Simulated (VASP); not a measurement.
# LuHg in VASP: a series of runs

Runs on LuHg. Level: LDA. Tasks: electric field gradients.

Everything below comes from runs of VASP 6.6.1. Logs are shortened: lines on timing, memory, paths and dates and some standing lists are left out, and cuts for length are marked.

## 1. The cell of the first run

It takes space group P4/mmm (No. 123, tetragonal). The conventional cell has a = 3.607 Å, b = 3.607 Å, c = 3.571 Å, α = 90.00°, β = 90.00°, γ = 90.00°. Within 4.1 Å of Lu (site symmetry 4/mmm) lie 8 Hg at 3.11 Å and 6 Lu at 3.57 to 3.61 Å. Within 4.1 Å of Hg (site symmetry 4/mmm) lie 8 Lu at 3.11 Å and 6 Hg at 3.57 to 3.61 Å.

## 2. Electric field gradients, LDA (zz strain of -1 %)

Input file INCAR:

```
  PREC = Accurate
  ENCUT = 520
  EDIFF = 1E-8
  ISMEAR = -1
  SIGMA = 0.05
  LREAL = F
  LASPH = T
  NELM = 60
  ALGO = Normal
  ISIF = 2
  LWAVE = F
  LCHARG = F
  GGA = CA
  LEFG = T
  NBANDS = 26
```

Input file KPOINTS:

```
Automatic mesh
0
Gamma
  10 10 10
```

Input file POSCAR:

```
LuHg
1.0
    3.6070000000      0.0000000000      0.0000000000
    0.0000000000      3.6070000000      0.0000000000
    0.0000000000      0.0000000000      3.5709300000
Lu Hg
1 1
Direct
    0.5000000000      0.5000000000      0.5000000000
    0.0000000000      0.0000000000      0.0000000000
```

Potentials or basis: VASP PAW PBE potentials, release 64 (Lu, Hg).

Started as:

```console
> cat potpaw_PBE.64/Lu/POTCAR potpaw_PBE.64/Hg/POTCAR > POTCAR
> mpirun -np 1 vasp_std > vasp.out
```

OUTCAR:

```text
PREC = Accurate
   ENCUT = 520
   EDIFF = 1E-8
   ISMEAR = -1
   LREAL = F
   LASPH = T
   NELM = 60
   ISIF = 2
   GGA = CA

 ion  position               nearest neighbor table
   1  0.500  0.500  0.500-   2 3.11   2 3.11   2 3.11   2 3.11   2 3.11   2 3.11   2 3.11   2 3.11

   2  0.000  0.000  0.000-   1 3.11   1 3.11   1 3.11   1 3.11   1 3.11   1 3.11   1 3.11   1 3.11

  LATTYP: Found a simple tetragonal cell.
 ALAT       =     3.6070000000
 C/A-ratio  =     0.9900000000

  Lattice vectors:

 A1 = (   3.6070000000,   0.0000000000,   0.0000000000)
 A2 = (   0.0000000000,   3.6070000000,   0.0000000000)
 A3 = (   0.0000000000,   0.0000000000,   3.5709300000)

Analysis of symmetry for initial positions (statically):
=====================================================================
 Subroutine PRICEL returns:
 Original cell was already a primitive cell.

 Routine SETGRP: Setting up the symmetry group for a
 simple tetragonal supercell.

 Subroutine GETGRP returns: Found 16 space group operations
 (whereof 16 operations were pure point group operations)
 out of a pool of 16 trial point group operations.

The static configuration has the point symmetry D_4h.

Analysis of symmetry for dynamics (positions and initial velocities):
=====================================================================
 Subroutine PRICEL returns:
 Original cell was already a primitive cell.

 Routine SETGRP: Setting up the symmetry group for a
 simple tetragonal supercell.

 Subroutine GETGRP returns: Found 16 space group operations
 (whereof 16 operations were pure point group operations)
 out of a pool of 16 trial point group operations.

The dynamic configuration has the point symmetry D_4h.

 Subroutine INISYM returns: Found 16 space group operations
 (whereof 16 operations are pure point group operations),
 and found     1 'primitive' translations

----------------------------------------------------------------------------------------

                                     Primitive cell

  volume of cell :      46.4594

  direct lattice vectors                    reciprocal lattice vectors
     3.607000000  0.000000000  0.000000000     0.277238703  0.000000000  0.000000000
     0.000000000  3.607000000  0.000000000     0.000000000  0.277238703  0.000000000
     0.000000000  0.000000000  3.570930000     0.000000000  0.000000000  0.280039093

  length of vectors
     3.607000000  3.607000000  3.570930000     0.277238703  0.277238703  0.280039093

  position of ions in fractional coordinates (direct lattice)
     0.500000000  0.500000000  0.500000000
     0.000000000  0.000000000  0.000000000

  ion indices of the primitive-cell ions
   primitive index   ion index
                 1           1
                 2           2

----------------------------------------------------------------------------------------

 KPOINTS: Automatic mesh

Automatic generation of k-mesh.
 Grid dimensions read from file:
 generate k-points for:   10   10   10

 Generating k-lattice:

  Cartesian coordinates                     Fractional coordinates (reciprocal lattice)
     0.027723870  0.000000000  0.000000000     0.100000000  0.000000000  0.000000000
     0.000000000  0.027723870  0.000000000     0.000000000  0.100000000  0.000000000
     0.000000000  0.000000000  0.028003909     0.000000000  0.000000000  0.100000000

  Length of vectors
     0.027723870  0.027723870  0.028003909

  Shift w.r.t. Gamma in fractional coordinates (k-lattice)
     0.000000000  0.000000000  0.000000000

 Subroutine IBZKPT returns following result:
 ===========================================

 Found    126 irreducible k-points:

 Following reciprocal coordinates:
            Coordinates               Weight
  0.000000  0.000000  0.000000      1.000000
  0.100000  0.000000  0.000000      4.000000
  0.200000  0.000000  0.000000      4.000000
  0.300000  0.000000  0.000000      4.000000
  0.400000  0.000000  0.000000      4.000000
  0.500000  0.000000  0.000000      2.000000
[... 16 lines left out ...]
  0.100000  0.000000  0.100000      8.000000
  0.200000  0.000000  0.100000      8.000000
 [... further k-points ...]
   k-points           NKPTS =    126   k-points in BZ     NKDIM =    126   number of bands    NBANDS=     26
   number of dos      NEDOS =    301   number of ions     NIONS =      2
   total plane-waves  NPLWV =  21952
   dimension x,y,z NGX =    28 NGY =   28 NGZ =   28
   dimension x,y,z NGXF=    56 NGYF=   56 NGZF=   56
   ions per type =               1   1
   NGX,Y,Z   is equivalent  to a cutoff of  12.91, 12.91, 13.04 a.u.
   NGXF,Y,Z  is equivalent  to a cutoff of  25.81, 25.81, 26.07 a.u.
 SYSTEM =  unknown system
   PREC   = accura    normal or accurate (medium, high low for compatibility)
   ISTART =      0    job   : 0-new  1-cont  2-samecut
   ICHARG =      2    charge: 1-file 2-atom 10-const
   ISPIN  =      1    spin polarized calculation?
   LNONCOLLINEAR =      F non collinear calculations
   LSORBIT =      F    spin-orbit coupling
   LASPH  =      T    aspherical Exc in radial PAW
   ENCUT  =  520.0 eV  38.22 Ry    6.18 a.u.   6.71  6.71  6.64*2*pi/ulx,y,z
   NELM   =     60;   NELMIN=  2; NELMDL= -5     # of ELM steps
   EDIFF  = 0.1E-07   stopping-criterion for ELM
   LREAL  =      F    real-space projection
   EDIFFG = 0.1E-06   stopping-criterion for IOM
   NSW    =      0    number of steps for IOM
   IBRION =     -1    ionic relax: 0-MD 1-quasi-New 2-CG
   NFREE  =      0    steps in history (QN), initial steepest desc. (CG)
   ISIF   =      2    stress and relaxation
   ISYM   =      2    0-nonsym 1-usesym 2-fastsym
   POTIM  = 0.5000    time-step for ionic-motion
   TEBEG  =    0.0;   TEEND  =   0.0 temperature during run
   PSTRESS=    0.0 pullay stress
   NELECT =      37.0000    total number of electrons
   NUPDOWN=      -1.0000    fix difference up-down
   EMIN   =  10.00;   EMAX   =-10.00  energy-range for DOS
   EFERMI =   0.00;   METHOD = LEGACY
   ISMEAR =    -1;   SIGMA  =   0.05  broadening in eV -4-tet -1-fermi 0-gaus
   EFERMI_NEDOS =   21; number of points for ismear=-14 and -15
   IALGO  =     38    algorithm
   IMIX   =      4    mixing-type and parameters
     AMIX     =   0.40;   BMIX     =  1.00
     AMIX_MAG =   1.60;   BMIX_MAG =  1.00
  volume/ion in A,a.u.               =      23.23       156.76
  Fermi-wavevector in a.u.,A,eV,Ry     =   1.517461  2.867585 31.329970  2.302688
  Thomas-Fermi vector in A             =   2.626713
   LORBIT       =      0    0 simple, 1 ext, 2 COOP (PROOUT), +10 PAW based schemes
   GGA     = CA    functional components
   LHFCALC =     F    Hartree Fock is set to
   AEXX    =    0.0000 exact exchange contribution
   IVDW    =     0    specifies the selected vdW correction
   LEPSILON=     F    determine dielectric tensor
   LRPA    =     F    only Hartree local field effects (RPA)
 non-spin polarized calculation
  energy-cutoff  :      520.00
  volume of cell :       46.46
 maximum number of plane-waves:      1276
 NGX is ok and might be reduce to    28
   NGX = 13   NGY = 13   NGZ = 13

 number of electron      37.0000007 magnetization

 Free energy of the ion-electron system (eV)
  ---------------------------------------------------
  ext. energy  EPLUGINS =         0.00000000
  ---------------------------------------------------
  free energy    TOTEN  =        -7.30731321 eV

  energy without entropy =       -7.29552764  energy(sigma->0) =       -7.30142042

 E-fermi :   3.4027     XC(G=0): -11.7510

 val. band max:        3.3175325231   @ k =   0.5000   0.1000   0.3000
 cond. band min:       3.4049236130   @ k =   0.2000   0.2000   0.0000
 fundamental gap:      0.0873910899
 Fermi energy:         3.4026965032

 k-point     1 :       0.0000    0.0000    0.0000
  band No.  band energies     occupation
      1     -53.1607      2.00000
      2     -23.9413      2.00000
      3     -23.9413      2.00000
      4     -23.9322      2.00000
      5      -5.4782      2.00000
      6      -4.6486      2.00000
[... 18 lines left out ...]
     25       8.1271      0.00000
     26      10.6489      0.00000
[... 644 lines left out ...]
      4     -23.9353      2.00000
      5      -4.7939      2.00000
      6      -4.5462      2.00000
[... 18 lines left out ...]
     25      10.7483      0.00000
     26      13.8614      0.00000

 [... further k-points ...]

------------------------ aborting loop because EDIFF is reached ----------------------------------------

  FORCE on cell =-STRESS in cart. coord.  units (eV):
  Direction    XX          YY          ZZ          XY          YZ          ZX
  --------------------------------------------------------------------------------------
  -------------------------------------------------------------------------------------
  Total       -0.8801648     -0.8801648     -0.7418574      0.0000000      0.0000000      0.0000000
  in kB      -30.3529538    -30.3529538    -25.5833477      0.0000000      0.0000000      0.0000000
  external PRESSURE =     -28.7630851 kB  Pullay stress =       0.0000000 kB

 VOLUME and BASIS-vectors are now :
 -----------------------------------------------------------------------------
  energy-cutoff  :      520.00
  volume of cell :       46.46
      direct lattice vectors                 reciprocal lattice vectors
     3.607000000  0.000000000  0.000000000     0.277238703  0.000000000  0.000000000
     0.000000000  3.607000000  0.000000000     0.000000000  0.277238703  0.000000000
     0.000000000  0.000000000  3.570930000     0.000000000  0.000000000  0.280039093

 POSITION                                       TOTAL-FORCE (eV/Angst)
 -----------------------------------------------------------------------------------
      1.80350      1.80350      1.78547         0.000000      0.000000      0.000000
      0.00000      0.00000      0.00000         0.000000      0.000000      0.000000
 -----------------------------------------------------------------------------------
    total drift:                                0.000000      0.000000      0.000000

  FREE ENERGIE OF THE ION-ELECTRON SYSTEM (eV)
  ---------------------------------------------------
  free  energy   TOTEN  =        -7.3073132135 eV

  energy  without entropy=       -7.2955276350  energy(sigma->0) =       -7.30142042

 Electric field gradients (V/A^2)
---------------------------------------------------------------------
 ion       V_xx      V_yy      V_zz      V_xy      V_xz      V_yz
---------------------------------------------------------------------
   1      -0.124    -0.124     0.248     0.000    -0.000    -0.000
   2      -1.948    -1.948     3.896    -0.000    -0.000     0.000
---------------------------------------------------------------------

 Electric field gradients after diagonalization (V/A^2)
 (convention: |V_zz| > |V_xx| > |V_yy|)
----------------------------------------------------------------------
 ion       V_xx      V_yy      V_zz     asymmetry (V_yy - V_xx)/ V_zz
----------------------------------------------------------------------
   1      -0.124    -0.124     0.248       0.000
   2      -1.948    -1.948     3.896       0.000
----------------------------------------------------------------------

           NMR quadrupolar parameters

 Cq : quadrupolar parameter    Cq=e*Q*V_zz/h
 eta: asymmetry parameters     (V_yy - V_xx)/ V_zz
 Q  : nuclear electric quadrupole moment in mb (millibarn)
----------------------------------------------------------------------
 ion       Cq(MHz)       eta       Q (mb)
----------------------------------------------------------------------
   1       0.001       0.000       1.000
   2       0.009       0.000       1.000
----------------------------------------------------------------------
```

It took 58 s on 1 thread of Intel Xeon 6975P-C (Granite Rapids), shared host; peak memory 0.27 GiB.

Results:

```
Free energy                             : -7.3073 eV
Pressure                                : -2.9 GPa
Band gap on the k mesh                  : zero (an odd number of electrons rules out a gap without spin polarisation)
Largest electric field gradient by atom : Lu +0.2; Hg +3.9 V/Å²
```

Electric field gradients, principal values (V/Å²):
```csv
atom,least,middle,greatest (by size)
1 Lu,-0.124,-0.124,0.248
2 Hg,-1.948,-1.948,3.896
```

Caveat: the cell differs from its parent crystal (zz strain of -1 %); without QUAD_EFG the Cq values of the log hold for a quadrupole moment of 1 mb, not for the nuclei; the PAW data sets were made with another functional, which shifts forces and pressure a little; spin-orbit coupling is left out, which moves the levels of the heavy elements.

[end of part 1 of 2]

The gap in the log of VASP goes by the Fermi energy; the results here count the filled bands.